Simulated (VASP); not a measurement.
# Al16P16O (a cell with a defect) in VASP: further runs, part 2 of 2

VASP 6.6.1. Earlier steps stand in the parts before.

### Step 3. Single point, PBE (with an interstitial atom, then relaxed in part)

The input, INCAR:

```
SYSTEM = Al16P16O
ALGO     = Normal         ! electronic algorithm
EDIFF    = 1E-6           ! SCF threshold, eV
ENCUT    = 520            ! plane-wave cutoff, eV
GGA      = PE             ! functional
GGA_COMPAT= .FALSE.      
ISIF     = 2              ! what is computed and relaxed
ISMEAR   = 0              ! smearing method
LASPH    = .TRUE.         ! aspherical terms in the spheres
LCHARG   = .TRUE.         ! write CHGCAR
LELF     = .TRUE.         ! ELF
LREAL    = Auto         
LVHAR    = .TRUE.       
LWAVE    = .FALSE.        ! write WAVECAR
NBANDS   = 89             ! bands
NELECT   = 136.0        
NELM     = 120            ! most SCF steps
PREC     = Accurate       ! precision mode
SIGMA    = 0.01           ! smearing width, eV
```

The input, KPOINTS:

```
Automatic mesh
0
Gamma
  2 2 2
  0.5 0.5 0.5
```

The input, POSCAR:

```
Al16P16O
1.0
   -5.5073398843      5.5073398843     -5.5073398843
    5.5073398843     -5.5073398843     -5.5073398843
   -5.5073398843     -5.5073398843      5.5073398843
Al P O
16 16 1
Direct
    0.4918675842      0.2448741569      0.2448741569
    0.2448741569      0.2448741569      0.4918675842
   -0.0030065727      0.2551258431      0.7500000000
    0.7500000000     -0.0030065727      0.2551258431
    0.7500000000      0.2551258431     -0.0030065727
    0.5030065727      0.0081324158      0.5030065727
    0.2551258431     -0.0030065727      0.7500000000
   -0.0030065727      0.7500000000      0.2551258431
    0.9568630953      0.9568630953      0.9568630953
    0.7500000000      0.7500000000      0.5431369047
    0.5431369047      0.7500000000      0.7500000000
    0.2448741569      0.4918675842      0.2448741569
    0.2551258431      0.7500000000     -0.0030065727
    0.0081324158      0.5030065727      0.5030065727
    0.7500000000      0.5431369047      0.7500000000
    0.5030065727      0.5030065727      0.0081324158
    0.5000000000      0.0000000000      0.2500000000
    0.2500000000      0.0000000000      0.5000000000
    0.0138689871      0.0138689871      0.7500000000
    0.7500000000      0.7500000000      0.2646846995
    0.7500000000      0.0138689871      0.0138689871
    0.4861310129      0.7500000000      0.4861310129
    0.2646846995      0.7500000000      0.7500000000
    0.0000000000      0.5000000000      0.2500000000
    0.0138689871      0.7500000000      0.0138689871
    0.7500000000      0.4861310129      0.4861310129
    0.4861310129      0.4861310129      0.7500000000
    0.2353153005      0.2353153005      0.2353153005
    0.2500000000      0.5000000000      0.0000000000
    0.0000000000      0.2500000000      0.5000000000
    0.7500000000      0.2646846995      0.7500000000
    0.5000000000      0.2500000000      0.0000000000
    0.7500000000      0.7500000000      0.7500000000
```

Potentials or basis: VASP PAW PBE potentials, release 64 (Al, P, O).

On the command line:

```bash
$ cat potpaw_PBE.64/Al/POTCAR potpaw_PBE.64/P/POTCAR potpaw_PBE.64/O/POTCAR > POTCAR
$ mpirun -np 1 vasp_std > vasp.out
```

OUTCAR:

```text
SYSTEM = Al16P16O
   EDIFF = 1E-6
   ENCUT = 520
   GGA = PE
   ISIF = 2
   ISMEAR = 0
   LASPH = .TRUE.
   LREAL = Auto
   NELECT = 136.0
   NELM = 120
   PREC = Accurate

 ion  position               nearest neighbor table
   1  0.492  0.245  0.245-  26 2.36  17 2.38  32 2.38  28 2.39
   2  0.245  0.245  0.492-  27 2.36  18 2.38  30 2.38  28 2.39
   3  0.997  0.255  0.750-  19 2.36  29 2.38  30 2.38  31 2.39
   4  0.750  0.997  0.255-  21 2.36  17 2.38  30 2.38  20 2.39
   5  0.750  0.255  0.997-  21 2.36  24 2.38  32 2.38  31 2.39
   6  0.503  0.008  0.503-  22 2.36  18 2.38  17 2.38  31 2.39
[... 437 lines left out ...]
  Total       19.7979965     19.7979965     19.7979965     -0.0000000      0.0000000     -0.0000000
  in kB       47.4729473     47.4729473     47.4729473     -0.0000000      0.0000000     -0.0000000
  external PRESSURE =      47.4729473 kB  Pullay stress =       0.0000000 kB

 VOLUME and BASIS-vectors are now :
 -----------------------------------------------------------------------------
  energy-cutoff  :      520.00
  volume of cell :      668.17
      direct lattice vectors                 reciprocal lattice vectors
    -5.507339884  5.507339884 -5.507339884    -0.090787932  0.000000000 -0.090787932
     5.507339884 -5.507339884 -5.507339884     0.000000000 -0.090787932 -0.090787932
    -5.507339884 -5.507339884  5.507339884    -0.090787932 -0.090787932  0.000000000

 POSITION                                       TOTAL-FORCE (eV/Angst)
 -----------------------------------------------------------------------------------
     -2.70888      0.01167     -2.70888        -0.003538      0.009394     -0.003538
     -2.70888     -2.70888      0.01167        -0.003538     -0.003538      0.009394
     -8.21622     -0.04479     -2.76534        -0.003538      0.003538     -0.009394
     -0.04479     -2.76534     -8.21622         0.003538     -0.009394     -0.003538
     -8.21622     -2.76534     -0.04479        -0.003538     -0.009394      0.003538
     -5.49567     -0.04479     -0.04479         0.009394      0.003538      0.003538
[... 25 lines left out ...]
     -1.37683      1.37683     -4.13050         0.000000     -0.000000     -0.000000
     -4.13050     -4.13050     -4.13050         0.000000     -0.000000     -0.000000
 -----------------------------------------------------------------------------------
    total drift:                                0.000001      0.000001      0.000002

  FREE ENERGIE OF THE ION-ELECTRON SYSTEM (eV)
  ---------------------------------------------------
  free  energy   TOTEN  =      -162.2733708577 eV

  energy  without entropy=     -162.2733708577  energy(sigma->0) =     -162.27337086
```

stdout:

```text
POSCAR found type information on POSCAR AlP O
 POSCAR found :  3 types and      33 ions
 scaLAPACK will be used
 LDA part: xc-table for (Slater+PW92), standard interpolation
 POSCAR, INCAR and KPOINTS ok, starting setup
 FFT: planning ... GRIDC
 FFT: planning ... GRID_SOFT
 FFT: planning ... GRID
 WAVECAR not read
 entering main loop
 the old and the new charge density differ
 old charge density:   134.00000 new  136.00000
    0.196E+01
```

Run time: 6.9 min. Hardware: 1 thread of Intel Xeon Platinum 8259CL at 2.50GHz (Skylake/Cascade Lake), shared host; peak memory 0.74 GiB.

Results:

```yaml
Free_energy: -162.2734 eV
Largest_force: 0.034 eV/Å
```

Forces on the atoms (eV/Å):
```
Al  -0.004  0.009 -0.004
Al  -0.004 -0.004  0.009
Al  -0.004  0.004 -0.009
Al   0.004 -0.009 -0.004
Al  -0.004 -0.009  0.004
Al   0.009  0.004  0.004
Al   0.004 -0.004 -0.009
Al  -0.009  0.004 -0.004
Al  -0.020 -0.020 -0.020
Al   0.020  0.020 -0.020
Al   0.020 -0.020  0.020
Al   0.009 -0.004 -0.004
Al  -0.009 -0.004  0.004
Al   0.004  0.009  0.004
Al  -0.020  0.020  0.020
Al   0.004  0.004  0.009
P    0.000  0.000  0.000
P    0.000  0.000  0.000
P    0.000  0.000 -0.006
P   -0.002 -0.002  0.002
P    0.000 -0.006  0.000
P    0.006  0.000  0.000
P   -0.002  0.002 -0.002
P    0.000  0.000  0.000
P   -0.006  0.000  0.000
P    0.000  0.006  0.000
P    0.000  0.000  0.006
P    0.002  0.002  0.002
P    0.000  0.000  0.000
P    0.000  0.000  0.000
P    0.002 -0.002 -0.002
P    0.000  0.000  0.000
O    0.000  0.000  0.000
```

Levels at points of the mesh, in eV from the Fermi level:
| k point | band 65 | band 66 | band 67 | band 68 | band 69 | band 70 | band 71 | band 72 |
| --- | --- | --- | --- | --- | --- | --- | --- | --- |
| (0.25, 0.25, 0.25) | -0.30 | -0.05 | -0.05 | -0.05 | 2.76 | 2.76 | 2.76 | 2.82 |

Caveat: the cell carries a net charge on a neutralising background, which shifts energy and pressure; the cell differs from its parent crystal (with an interstitial atom, then relaxed in part); the cell is charged against a uniform background, so pressure and absolute levels hang on convention.

### Step 4. Relaxation of the atoms, PBE (with an interstitial atom)

The input, INCAR:

```
SYSTEM = Al16P16O
ALGO = Normal ; EDIFF = 1E-7
EDIFFG = -0.025 ; ENCUT = 520
GGA = PE ; GGA_COMPAT = .FALSE.
IBRION = 2 ; ISIF = 2
ISMEAR = 0 ; KPAR = 2
LASPH = .TRUE. ; LCHARG = .FALSE.
LREAL = Auto ; LWAVE = .FALSE.
NCORE = 2 ; NELECT = 136.0
NELM = 120 ; NELMIN = 4
NSW = 65 ; PREC = Accurate
SIGMA = 0.01
```

KPOINTS is that of step 3.

The input, POSCAR:

```
Al16P16O
1.0
   -5.5073398843      5.5073398843     -5.5073398843
    5.5073398843     -5.5073398843     -5.5073398843
   -5.5073398843     -5.5073398843      5.5073398843
Al P O
16 16 1
Direct
    0.4911840595      0.2432351225      0.2432351225
    0.2432351225      0.2432351225      0.4911840595
   -0.0020510630      0.2567648775      0.7500000000
    0.7500000000     -0.0020510630      0.2567648775
    0.7500000000      0.2567648775     -0.0020510630
    0.5020510630      0.0088159405      0.5020510630
    0.2567648775     -0.0020510630      0.7500000000
   -0.0020510630      0.7500000000      0.2567648775
    0.9555236911      0.9555236911      0.9555236911
    0.7500000000      0.7500000000      0.5444763089
    0.5444763089      0.7500000000      0.7500000000
    0.2432351225      0.4911840595      0.2432351225
    0.2567648775      0.7500000000     -0.0020510630
    0.0088159405      0.5020510630      0.5020510630
    0.7500000000      0.5444763089      0.7500000000
    0.5020510630      0.5020510630      0.0088159405
    0.5000000000      0.0000000000      0.2500000000
    0.2500000000      0.0000000000      0.5000000000
    0.0145647088      0.0145647088      0.7500000000
    0.7500000000      0.7500000000      0.2635827065
    0.7500000000      0.0145647088      0.0145647088
    0.4854352912      0.7500000000      0.4854352912
    0.2635827065      0.7500000000      0.7500000000
    0.0000000000      0.5000000000      0.2500000000
    0.0145647088      0.7500000000      0.0145647088
    0.7500000000      0.4854352912      0.4854352912
    0.4854352912      0.4854352912      0.7500000000
    0.2364172935      0.2364172935      0.2364172935
    0.2500000000      0.5000000000      0.0000000000
    0.0000000000      0.2500000000      0.5000000000
    0.7500000000      0.2635827065      0.7500000000
    0.5000000000      0.2500000000      0.0000000000
    0.7500000000      0.7500000000      0.7500000000
```

On the command line:

```bash
$ cat potpaw_PBE.64/Al/POTCAR potpaw_PBE.64/P/POTCAR potpaw_PBE.64/O/POTCAR > POTCAR
$ mpirun -np 4 vasp_std > vasp.out
```

It took 4.6 min on 4 MPI ranks of Intel Xeon 6975P-C (Granite Rapids), shared host; peak memory 0.54 GiB.

The run converged. Its results:

```
Free energy                  : -162.2736 eV
Energy gained by relaxing    : 0.7 meV/atom
Ionic steps                  : 5
Largest force after relaxing : 0.021 eV/Å
```

Forces in eV/Å, atoms in the order of the input:
```
Al  -0.007 -0.004 -0.007
Al  -0.007 -0.007 -0.004
Al  -0.007  0.007  0.004
Al   0.007  0.004 -0.007
Al  -0.007  0.004  0.007
Al  -0.004  0.007  0.007
Al   0.007 -0.007  0.004
Al   0.004  0.007 -0.007
Al   0.012  0.012  0.012
Al  -0.012 -0.012  0.012
Al  -0.012  0.012 -0.012
Al  -0.004 -0.007 -0.007
Al   0.004 -0.007  0.007
Al   0.007 -0.004  0.007
Al   0.012 -0.012 -0.012
Al   0.007  0.007 -0.004
P    0.000  0.000  0.000
P    0.000  0.000  0.000
P    0.000  0.000 -0.001
P    0.001  0.001 -0.001
P    0.000 -0.001  0.000
P    0.001  0.000  0.000
P    0.001 -0.001  0.001
P    0.000  0.000  0.000
P   -0.001  0.000  0.000
P    0.000  0.001  0.000
P    0.000  0.000  0.001
P   -0.001 -0.001 -0.001
P    0.000  0.000  0.000
P    0.000  0.000  0.000
P   -0.001  0.001  0.001
P    0.000  0.000  0.000
O    0.000  0.000  0.000
```

The path:
| step | energy change (eV) | largest force (eV/Å) | pressure (GPa) |
| --- | --- | --- | --- |
| 1 | 0.0000 | 0.2172 | 4.82 |
| 2 | -0.0176 | 0.0744 | 4.75 |
| 3 | -0.0205 | 0.0881 | 4.70 |
| 4 | -0.0223 | 0.0252 | 4.71 |
| 5 | -0.0225 | 0.0206 | 4.71 |

Final structure:
```
Al P O
1.0
    -5.50734    5.50734   -5.50734
     5.50734   -5.50734   -5.50734
    -5.50734   -5.50734    5.50734
Al P O
16 16 1
Direct
  0.49186 0.24472 0.24472
  0.24472 0.24472 0.49186
  0.99713 0.25528 0.75000
  0.75000 0.99713 0.25528
  0.75000 0.25528 0.99713
  0.50287 0.00814 0.50287
  0.25528 0.99713 0.75000
  0.99713 0.75000 0.25528
  0.95742 0.95742 0.95742
  0.75000 0.75000 0.54258
  0.54258 0.75000 0.75000
  0.24472 0.49186 0.24472
  0.25528 0.75000 0.99713
  0.00814 0.50287 0.50287
  0.75000 0.54258 0.75000
  0.50287 0.50287 0.00814
  0.50000 0.00000 0.25000
  0.25000 0.00000 0.50000
  0.01395 0.01395 0.75000
  0.75000 0.75000 0.26465
  0.75000 0.01395 0.01395
  0.48605 0.75000 0.48605
  0.26465 0.75000 0.75000
  0.00000 0.50000 0.25000
  0.01395 0.75000 0.01395
  0.75000 0.48605 0.48605
  0.48605 0.48605 0.75000
  0.23536 0.23536 0.23536
  0.25000 0.50000 0.00000
  0.00000 0.25000 0.50000
  0.75000 0.26465 0.75000
  0.50000 0.25000 0.00000
  0.75000 0.75000 0.75000
```

Levels at points of the mesh, in eV from the Fermi level:
```
           k point  band 64  band 65  band 66  band 67  band 68  band 69  band 70  band 71  band 72  band 73
(0.25, 0.25, 0.25)    -0.31    -0.31    -0.06    -0.06    -0.06     2.75     2.75     2.75     2.82     2.82
```

Caveat: the cell carries a net charge on a neutralising background, which shifts energy and pressure; the cell differs from its parent crystal (with an interstitial atom); the cell is charged against a uniform background, so pressure and absolute levels hang on convention.
